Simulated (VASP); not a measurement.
# Cs2Se: band edges, masses and strain, part 10 of 11

The runs below take Cs2Se at its given cell and follow the band edges through several levels. The start is a computed cell from the Materials Project.

VASP 6.6.1, plane waves and PAW; the level of theory is named at each step.

So far, least gap on mesh and path (eV): step 3 (bands on a dense mesh) 1.07; step 14 (k-mesh 6×6×4, points per path segment 16, strain along x -0.5 %) 1.07; step 16 (k-mesh 6×6×4, points per path segment 16, strain along x 0.5 %) 1.06; step 18 (k-mesh 6×6×4, points per path segment 16, strain along y -0.5 %) 1.07; step 20 (k-mesh 6×6×4, points per path segment 16, strain along y 0.5 %) 1.06.

## (22) Bands of the strained cell

Level of this step: LDA; plane waves and PAW (Cs_sv, Se) (VASP).

Contents of INCAR:

```
SYSTEM = Cs2Se
PREC = Accurate
ENCUT = 400
EDIFF = 1E-06
NELM = 100
ISMEAR = 0
SIGMA = 0.02
LREAL = .FALSE.
ALGO = Normal
GGA = CA
NBANDS = 25
LORBIT = 11
LWAVE = .FALSE.
LCHARG = .FALSE.
KPAR = 4
ISIF = 2
```

Contents of POSCAR:

```
Cs2Se
1.0
    5.5050069140      0.0000000000      0.0000000000
   -2.7525034570      4.7674758360      0.0000000000
    0.0000000000      0.0000000000      6.5932819300
Cs Se
2 1
Direct
    0.6666666670      0.3333333330      0.7840682027
    0.3333333330      0.6666666670      0.2159317973
    0.0000000000      0.0000000000      0.0000000000
```

Contents of KPOINTS:

```
Automatic mesh
0
Gamma
6 6 4
0 0 0
```

Contents of KPOINTS_OPT:

```
Line mode
16
Line-mode
Reciprocal
  0.00000000   0.00000000   0.00000000 GAMMA
  0.50000000   0.00000000   0.00000000 M

  0.50000000   0.00000000   0.00000000 M
  0.33333333   0.33333333   0.00000000 K

  0.33333333   0.33333333   0.00000000 K
  0.00000000   0.00000000   0.00000000 GAMMA

  0.00000000   0.00000000   0.00000000 GAMMA
  0.00000000   0.00000000   0.50000000 A

  0.00000000   0.00000000   0.50000000 A
  0.50000000   0.00000000   0.50000000 L

  0.50000000   0.00000000   0.50000000 L
  0.33333333   0.33333333   0.50000000 H

  0.33333333   0.33333333   0.50000000 H
  0.00000000   0.00000000   0.50000000 A

  0.50000000   0.00000000   0.50000000 L
  0.50000000   0.00000000   0.00000000 M

  0.33333333   0.33333333   0.00000000 K
  0.33333333   0.33333333   0.50000000 H
```

Potentials, in the order of the species: Cs_sv and Se (LDA family, release 64).

Started as:

```sh
> mpirun -np 4 vasp_std
```

The log of the run:

```text
[... set-up lines as in an earlier step ...]
 entering main loop
       N       E                     dE             d eps       ncg     rms          rms(c)
DAV:   1     0.129751840965E+03    0.12975E+03   -0.76979E+03  1200   0.617E+02
DAV:   2     0.202563063524E+01   -0.12773E+03   -0.12126E+03  1591   0.133E+02
DAV:   3    -0.108487121990E+02   -0.12874E+02   -0.12829E+02  1554   0.453E+01
DAV:   4    -0.110146463115E+02   -0.16593E+00   -0.16589E+00  1447   0.602E+00
[...]
DAV:  13    -0.909599402357E+01   -0.41712E-05   -0.15450E-04  1440   0.420E-02    0.156E-02
DAV:  14    -0.909599118879E+01    0.28348E-05   -0.82248E-06  1462   0.117E-02    0.658E-03
DAV:  15    -0.909599028123E+01    0.90757E-06   -0.94369E-06  1503   0.787E-03
   1 F= -.90959903E+01 E0= -.90959903E+01  d E =-.887793E-20
 Start KPOINTS_OPT (optional k-point list driver)
k-point batch [1-24\144]
       N       E                     dE             ncg
DAV:   1    -0.177487107977E+04   -0.94140E+04     1200
DAV:   2    -0.468994648774E+04   -0.29151E+04     1519
DAV:   3    -0.499180096329E+04   -0.30185E+03     1558
DAV:   4    -0.499572572320E+04   -0.39248E+01     1472
DAV:   5    -0.499575996136E+04   -0.34238E-01     1606
DAV:   6    -0.499576035398E+04   -0.39262E-03     1480
DAV:   7    -0.499576035971E+04   -0.57285E-05     1534
DAV:   8    -0.499576035980E+04   -0.90911E-07     1128
[...]
k-point batch [121-144\144]
       N       E                     dE             ncg
DAV:   1    -0.178874714901E+04   -0.13944E+05     1200
DAV:   2    -0.468310316459E+04   -0.28944E+04     1485
DAV:   3    -0.498189296132E+04   -0.29879E+03     1550
DAV:   4    -0.498578712888E+04   -0.38942E+01     1440
DAV:   5    -0.498582022157E+04   -0.33093E-01     1609
DAV:   6    -0.498582062084E+04   -0.39927E-03     1541
DAV:   7    -0.498582062712E+04   -0.62804E-05     1513
DAV:   8    -0.498582062722E+04   -0.10514E-06     1196
```

The job ended after 48 s (4 MPI ranks of Intel Xeon Platinum 8488C (Sapphire Rapids), shared host; peak memory 1 GiB; 3 min of CPU time).

Parts of OUTCAR (step 22):

```text
  Total       -0.9002474     -0.9002474     -0.3770790     -0.0000000      0.0000000      0.0000000
  in kB       -8.3353614     -8.3353615     -3.4913626     -0.0000000      0.0000000      0.0000000
  external PRESSURE =      -6.7206952 kB  Pullay stress =       0.0000000 kB

 POSITION                                       TOTAL-FORCE (eV/Angst)
 -----------------------------------------------------------------------------------
      2.75250      1.58916      5.16958        -0.000000     -0.000000      0.000033
     -0.00000      3.17832      1.42370         0.000000      0.000000     -0.000033
      0.00000      0.00000      0.00000        -0.000000      0.000000      0.000000
 -----------------------------------------------------------------------------------
    total drift:                               -0.000000      0.000000     -0.000000

  FREE ENERGIE OF THE ION-ELECTRON SYSTEM (eV)
  ---------------------------------------------------
  free  energy   TOTEN  =        -9.0959902812 eV

  energy  without entropy=       -9.0959902812  energy(sigma->0) =       -9.09599028

[... 2 parts as in an earlier step ...]

[... 1 further part left out ...]
[key lines of the parts left out:]
E-fermi :   0.1233
```

Electronic bands along the path, in eV, zero at the valence-band top; v1 is the highest filled band, c1 the lowest empty one:

| point | v4 | v3 | v2 | v1 | c1 | c2 | c3 | c4 |
| --- | --- | --- | --- | --- | --- | --- | --- | --- |
| Γ | -8.15 | -0.58 | -0.44 | -0.44 | 1.07 | 3.72 | 4.24 | 4.24 |
| 0.53 of the way | -8.02 | -0.64 | -0.29 | -0.27 | 1.99 | 2.90 | 3.55 | 4.20 |
| M | -8.02 | -0.62 | -0.17 | 0.00 | 2.58 | 2.80 | 2.86 | 4.35 |
| 0.53 of the way | -8.03 | -0.47 | -0.19 | -0.02 | 2.58 | 2.68 | 2.81 | 4.48 |
| K | -8.03 | -0.27 | -0.27 | -0.05 | 2.60 | 2.60 | 2.71 | 4.91 |
| 0.47 of the way | -8.01 | -0.57 | -0.37 | -0.15 | 2.16 | 2.83 | 3.32 | 4.36 |
| Γ | -8.15 | -0.58 | -0.44 | -0.44 | 1.07 | 3.72 | 4.24 | 4.24 |
| 0.47 of the way | -8.17 | -0.68 | -0.45 | -0.45 | 1.53 | 3.84 | 3.95 | 3.95 |
| A | -8.20 | -0.77 | -0.47 | -0.47 | 2.67 | 3.09 | 3.69 | 3.69 |
| 0.53 of the way | -8.05 | -0.63 | -0.32 | -0.29 | 2.62 | 3.31 | 4.04 | 4.08 |
| L | -7.94 | -0.63 | -0.15 | -0.06 | 2.76 | 3.22 | 3.74 | 4.48 |
| 0.53 of the way | -7.95 | -0.50 | -0.22 | -0.11 | 2.98 | 3.29 | 3.85 | 3.91 |
| H | -7.97 | -0.31 | -0.31 | -0.20 | 3.25 | 3.25 | 3.70 | 4.27 |
| 0.47 of the way | -8.03 | -0.53 | -0.42 | -0.19 | 2.69 | 3.39 | 3.72 | 4.20 |
| A | -8.20 | -0.77 | -0.47 | -0.47 | 2.67 | 3.09 | 3.69 | 3.69 |
| jump to L | -7.94 | -0.63 | -0.15 | -0.06 | 2.76 | 3.22 | 3.74 | 4.48 |
| 0.47 of the way | -7.97 | -0.62 | -0.15 | -0.04 | 2.73 | 2.93 | 3.26 | 4.43 |
| M | -8.02 | -0.62 | -0.17 | 0.00 | 2.58 | 2.80 | 2.86 | 4.35 |
| jump to K | -8.03 | -0.27 | -0.27 | -0.05 | 2.60 | 2.60 | 2.71 | 4.91 |
| 0.47 of the way | -8.00 | -0.29 | -0.29 | -0.12 | 2.82 | 2.82 | 3.05 | 4.68 |
| H | -7.97 | -0.31 | -0.31 | -0.20 | 3.25 | 3.25 | 3.70 | 4.27 |

Of the projections kept (Cs, Se), the largest for each band there; the rest of the weight can lie on other orbitals:

| point | v4 | v3 | v2 | v1 | c1 | c2 | c3 | c4 |
| --- | --- | --- | --- | --- | --- | --- | --- | --- |
| Γ | Cs 1.00 | Se 0.93 | Se 0.88 | Se 0.88 | Cs 0.69 | Se 0.53 | Cs 0.94 | Cs 0.94 |
| M | Cs 0.87 | Se 0.88 | Se 0.86 | Se 0.89 | Cs 0.97 | Cs 0.60 | Cs 0.91 | Cs 0.92 |
| K | Cs 0.85 | Se 0.85 | Se 0.85 | Se 0.92 | Cs 0.87 | Cs 0.87 | Cs 0.95 | Cs 0.97 |
| Γ | Cs 1.00 | Se 0.93 | Se 0.88 | Se 0.88 | Cs 0.69 | Se 0.53 | Cs 0.94 | Cs 0.94 |
| A | Cs 1.00 | Se 0.91 | Se 0.89 | Se 0.89 | Se 0.54 | Cs 0.63 | Cs 0.94 | Cs 0.94 |
| L | Cs 0.90 | Se 0.89 | Se 0.86 | Se 0.87 | Cs 0.93 | Cs 0.74 | Cs 0.95 | Cs 0.51 |

The value for the least gap on mesh and path stays at 1.07 eV, as in step 8 (changed since: strain along z -0.5 %).

## (23) Strained cell, atoms relaxed

Changes to INCAR since step 22:

```diff
@@ -10,3 +10,3 @@
 GGA = CA
-NBANDS = 25
+NBANDS = 18
 LORBIT = 11
@@ -15,2 +15,5 @@
 KPAR = 4
+IBRION = 2
+NSW = 30
 ISIF = 2
+EDIFFG = -0.003
```

Contents of POSCAR:

```
Cs2Se
1.0
    5.5050069140      0.0000000000      0.0000000000
   -2.7525034570      4.7674758360      0.0000000000
    0.0000000000      0.0000000000      6.6595460700
Cs Se
2 1
Direct
    0.6666666670      0.3333333330      0.7857068537
    0.3333333330      0.6666666670      0.2142931463
    0.0000000000      0.0000000000      0.0000000000
```

KPOINTS is that of step 22.

Started as:

```sh
> mpirun -np 4 vasp_std
```

The log of the run:

```text
[... set-up lines as in an earlier step ...]
 entering main loop
       N       E                     dE             d eps       ncg     rms          rms(c)
DAV:   1     0.140391406266E+03    0.14039E+03   -0.79680E+03   864   0.855E+02
DAV:   2     0.316917957188E+01   -0.13722E+03   -0.13455E+03  1126   0.171E+02
DAV:   3    -0.108382910559E+02   -0.14007E+02   -0.13990E+02   958   0.606E+01
DAV:   4    -0.110311220150E+02   -0.19283E+00   -0.19279E+00  1276   0.864E+00
[...]
DAV:  12    -0.909241110899E+01    0.38296E-03   -0.32578E-03   936   0.204E-01    0.125E-02
DAV:  13    -0.909243307864E+01   -0.21970E-04   -0.21633E-04  1096   0.584E-02    0.100E-02
DAV:  14    -0.909243266975E+01    0.40888E-06   -0.50461E-06  1098   0.110E-02
   1 F= -.90924327E+01 E0= -.90924327E+01  d E =-.909243E+01
[...]
2 F= -.90924367E+01 E0= -.90924367E+01  d E =-.401316E-05
[...]
3 F= -.90924501E+01 E0= -.90924501E+01  d E =-.174228E-04
[...]
4 F= -.90924687E+01 E0= -.90924687E+01  d E =-.359813E-04
[...]
reached required accuracy - stopping structural energy minimisation
```

Run time: 18 s. Hardware: 4 MPI ranks; peak memory 0.84 GiB; 59 s of CPU time.

From OUTCAR (step 23):

```text
  Total       -0.8887224     -0.8887224     -0.3547814      0.0000000      0.0000000      0.0000000
  in kB       -8.1467749     -8.1467749     -3.2522239      0.0000000      0.0000000      0.0000000
  external PRESSURE =      -6.5152579 kB  Pullay stress =       0.0000000 kB

 POSITION                                       TOTAL-FORCE (eV/Angst)
 -----------------------------------------------------------------------------------
      2.75250      1.58916      5.23592        -0.000000     -0.000000      0.002781
     -0.00000      3.17832      1.42362         0.000000      0.000000     -0.002781
      0.00000      0.00000      6.65955        -0.000000      0.000000      0.000000
 -----------------------------------------------------------------------------------
    total drift:                               -0.000000      0.000000     -0.000000

  FREE ENERGIE OF THE ION-ELECTRON SYSTEM (eV)
  ---------------------------------------------------
  free  energy   TOTEN  =        -9.0924686511 eV

  energy  without entropy=       -9.0924686511  energy(sigma->0) =       -9.09246865

[... 2 parts as in an earlier step ...]

[... 2 further parts left out ...]
[key lines of the parts left out:]
E-fermi :   0.0765
```

## (24) Bands of the strained cell

Changes to INCAR since step 23:

```diff
@@ -10,3 +10,3 @@
 GGA = CA
-NBANDS = 18
+NBANDS = 25
 LORBIT = 11
@@ -15,5 +15,2 @@
 KPAR = 4
-IBRION = 2
-NSW = 30
 ISIF = 2
-EDIFFG = -0.003
```

Contents of POSCAR:

```
Cs2Se
1.0
    5.5050069140      0.0000000000      0.0000000000
   -2.7525034570      4.7674758360      0.0000000000
    0.0000000000      0.0000000000      6.6595460700
Cs Se
2 1
Direct
    0.6666666670      0.3333333330      0.7862283767
    0.3333333330      0.6666666670      0.2137716233
    0.0000000000      0.0000000000      0.0000000000
```

KPOINTS is that of step 23.

KPOINTS_OPT is that of step 22.

Started as:

```sh
> mpirun -np 4 vasp_std
```

The log of the run:

```text
[... set-up lines as in an earlier step ...]
 entering main loop
       N       E                     dE             d eps       ncg     rms          rms(c)
DAV:   1     0.129806067819E+03    0.12981E+03   -0.75888E+03  1200   0.615E+02
DAV:   2     0.219406008385E+01   -0.12761E+03   -0.12200E+03  1565   0.135E+02
DAV:   3    -0.108658751109E+02   -0.13060E+02   -0.13016E+02  1576   0.454E+01
DAV:   4    -0.110328011394E+02   -0.16693E+00   -0.16690E+00  1423   0.606E+00
[...]
DAV:  14    -0.909246906634E+01    0.15558E-05   -0.74389E-06  1470   0.111E-02    0.573E-03
DAV:  15    -0.909246808280E+01    0.98354E-06   -0.10207E-05  1491   0.804E-03    0.158E-03
DAV:  16    -0.909246810610E+01   -0.23296E-07   -0.18562E-06  1107   0.414E-03
   1 F= -.90924681E+01 E0= -.90924681E+01  d E =-.164073E-13
 Start KPOINTS_OPT (optional k-point list driver)
k-point batch [1-24\144]
       N       E                     dE             ncg
DAV:   1    -0.180485680947E+04   -0.96290E+04     1200
DAV:   2    -0.470324100329E+04   -0.28984E+04     1497
DAV:   3    -0.500818768411E+04   -0.30495E+03     1564
DAV:   4    -0.501222183158E+04   -0.40341E+01     1480
DAV:   5    -0.501225671709E+04   -0.34886E-01     1595
DAV:   6    -0.501225712979E+04   -0.41270E-03     1448
DAV:   7    -0.501225713616E+04   -0.63766E-05     1553
DAV:   8    -0.501225713626E+04   -0.10114E-06     1152
[...]
k-point batch [121-144\144]
       N       E                     dE             ncg
DAV:   1    -0.180902139200E+04   -0.13894E+05     1200
DAV:   2    -0.469972347154E+04   -0.28907E+04     1491
DAV:   3    -0.499826325197E+04   -0.29854E+03     1564
DAV:   4    -0.500210347895E+04   -0.38402E+01     1406
DAV:   5    -0.500213701903E+04   -0.33540E-01     1587
DAV:   6    -0.500213742002E+04   -0.40098E-03     1566
DAV:   7    -0.500213742586E+04   -0.58437E-05     1536
DAV:   8    -0.500213742595E+04   -0.91618E-07     1148
```

Wall time 47 s (4 MPI ranks); peak memory 1 GiB; 2.9 min of CPU time.

From OUTCAR (step 24):

```text
  Total       -0.8907196     -0.8907196     -0.3621631      0.0000000      0.0000000      0.0000000
  in kB       -8.1650829     -8.1650829     -3.3198910      0.0000000      0.0000000      0.0000000
  external PRESSURE =      -6.5500189 kB  Pullay stress =       0.0000000 kB

 POSITION                                       TOTAL-FORCE (eV/Angst)
 -----------------------------------------------------------------------------------
      2.75250      1.58916      5.23592        -0.000000      0.000000      0.003070
     -0.00000      3.17832      1.42362         0.000000     -0.000000     -0.003070
      0.00000      0.00000      0.00000        -0.000000      0.000000      0.000000
 -----------------------------------------------------------------------------------
    total drift:                                0.000000     -0.000000      0.000000

  FREE ENERGIE OF THE ION-ELECTRON SYSTEM (eV)
  ---------------------------------------------------
  free  energy   TOTEN  =        -9.0924681061 eV

  energy  without entropy=       -9.0924681061  energy(sigma->0) =       -9.09246811

[... 2 parts as in an earlier step ...]

[... 1 further part left out ...]
[key lines of the parts left out:]
E-fermi :   0.0647
```

Electronic bands along the path, in eV, zero at the valence-band top; v1 is the highest filled band, c1 the lowest empty one:

| point | v4 | v3 | v2 | v1 | c1 | c2 | c3 | c4 |
| --- | --- | --- | --- | --- | --- | --- | --- | --- |
| Γ | -8.15 | -0.58 | -0.43 | -0.43 | 1.06 | 3.75 | 4.23 | 4.23 |
| 0.53 of the way | -8.02 | -0.64 | -0.28 | -0.27 | 1.97 | 2.92 | 3.56 | 4.21 |
| M | -8.01 | -0.61 | -0.16 | 0.00 | 2.59 | 2.78 | 2.87 | 4.36 |
| 0.53 of the way | -8.02 | -0.47 | -0.18 | -0.02 | 2.59 | 2.67 | 2.82 | 4.49 |
| K | -8.03 | -0.26 | -0.26 | -0.06 | 2.60 | 2.60 | 2.72 | 4.91 |
| 0.47 of the way | -8.01 | -0.56 | -0.37 | -0.14 | 2.14 | 2.85 | 3.33 | 4.36 |
| Γ | -8.15 | -0.58 | -0.43 | -0.43 | 1.06 | 3.75 | 4.23 | 4.23 |
| 0.47 of the way | -8.17 | -0.67 | -0.45 | -0.45 | 1.51 | 3.85 | 3.95 | 3.95 |
| A | -8.19 | -0.76 | -0.47 | -0.47 | 2.61 | 3.07 | 3.71 | 3.71 |
| 0.47 of the way | -8.07 | -0.63 | -0.37 | -0.32 | 2.57 | 3.36 | 3.84 | 4.01 |
| L | -7.94 | -0.62 | -0.14 | -0.06 | 2.74 | 3.19 | 3.71 | 4.47 |
| 0.47 of the way | -7.95 | -0.52 | -0.20 | -0.10 | 2.92 | 3.25 | 3.85 | 3.91 |
| H | -7.97 | -0.31 | -0.31 | -0.19 | 3.23 | 3.23 | 3.69 | 4.25 |
| 0.47 of the way | -8.02 | -0.52 | -0.42 | -0.18 | 2.65 | 3.39 | 3.73 | 4.19 |
| A | -8.19 | -0.76 | -0.47 | -0.47 | 2.61 | 3.07 | 3.71 | 3.71 |
| jump to L | -7.94 | -0.62 | -0.14 | -0.06 | 2.74 | 3.19 | 3.71 | 4.47 |
| 0.53 of the way | -7.98 | -0.61 | -0.15 | -0.03 | 2.71 | 2.87 | 3.18 | 4.43 |
| M | -8.01 | -0.61 | -0.16 | 0.00 | 2.59 | 2.78 | 2.87 | 4.36 |
| jump to K | -8.03 | -0.26 | -0.26 | -0.06 | 2.60 | 2.60 | 2.72 | 4.91 |
| 0.47 of the way | -7.99 | -0.28 | -0.28 | -0.12 | 2.82 | 2.82 | 3.05 | 4.67 |
| H | -7.97 | -0.31 | -0.31 | -0.19 | 3.23 | 3.23 | 3.69 | 4.25 |

Of the projections kept (Cs, Se), the largest for each band there; the rest of the weight can lie on other orbitals:

| point | v4 | v3 | v2 | v1 | c1 | c2 | c3 | c4 |
| --- | --- | --- | --- | --- | --- | --- | --- | --- |
| Γ | Cs 1.00 | Se 0.93 | Se 0.88 | Se 0.88 | Cs 0.69 | Se 0.54 | Cs 0.94 | Cs 0.94 |
| M | Cs 0.87 | Se 0.88 | Se 0.86 | Se 0.89 | Cs 0.97 | Cs 0.60 | Cs 0.91 | Cs 0.92 |
| K | Cs 0.85 | Se 0.85 | Se 0.85 | Se 0.92 | Cs 0.87 | Cs 0.87 | Cs 0.95 | Cs 0.97 |
| Γ | Cs 1.00 | Se 0.93 | Se 0.88 | Se 0.88 | Cs 0.69 | Se 0.54 | Cs 0.94 | Cs 0.94 |
| A | Cs 1.00 | Se 0.91 | Se 0.89 | Se 0.89 | Se 0.54 | Cs 0.63 | Cs 0.94 | Cs 0.94 |
| L | Cs 0.90 | Se 0.89 | Se 0.86 | Se 0.87 | Cs 0.93 | Cs 0.74 | Cs 0.95 | Cs 0.51 |

Between step 8 and this run (strain along z 0.5 %) the value for the least gap on mesh and path moves from 1.07 eV to 1.06 eV.

## (25) Deformation of the gap

This step: gap under strain, LDA; plane waves and PAW (VASP 6.6.1).

The slopes are differences of the gaps above.

No new run; the numbers come from the runs before.

Linear strain along the axis, or along all three; slopes differ where strain splits an edge or moves it to another point. Gap under strain:

| strain | gap at -0.5 % (eV) | gap unstrained (eV) | gap at +0.5 % (eV) | slope under compression (eV per unit strain) | slope under tension (eV per unit strain) |
| --- | --- | --- | --- | --- | --- |
| hydrostatic | 1.077 | 1.067 | 1.059 | -1.96 | -1.66 |
| along x | 1.069 | 1.067 | 1.062 | -0.4 | -1.02 |
| along y | 1.069 | 1.067 | 1.063 | -0.3 | -0.88 |
| along z | 1.071 | 1.067 | 1.064 | -0.64 | -0.76 |

[end of part 10 of 11]

[Lines on the potential files, build, host, timing and source positions are cut from VASP's logs without a mark.]

[Logs are printed without paths, hosts, clocks, repeated set-up lines and the standing remarks that a program may print on its own settings, such as how far it seeks lower states.]

[Hosts, paths, dates, database ids (printed as entryN), source tags and the programs' standing remarks are cut or masked in the printed files.]

[In band tables of VASP the shares of atoms and orbitals are scaled to a sum of 1 inside the atoms' spheres.]
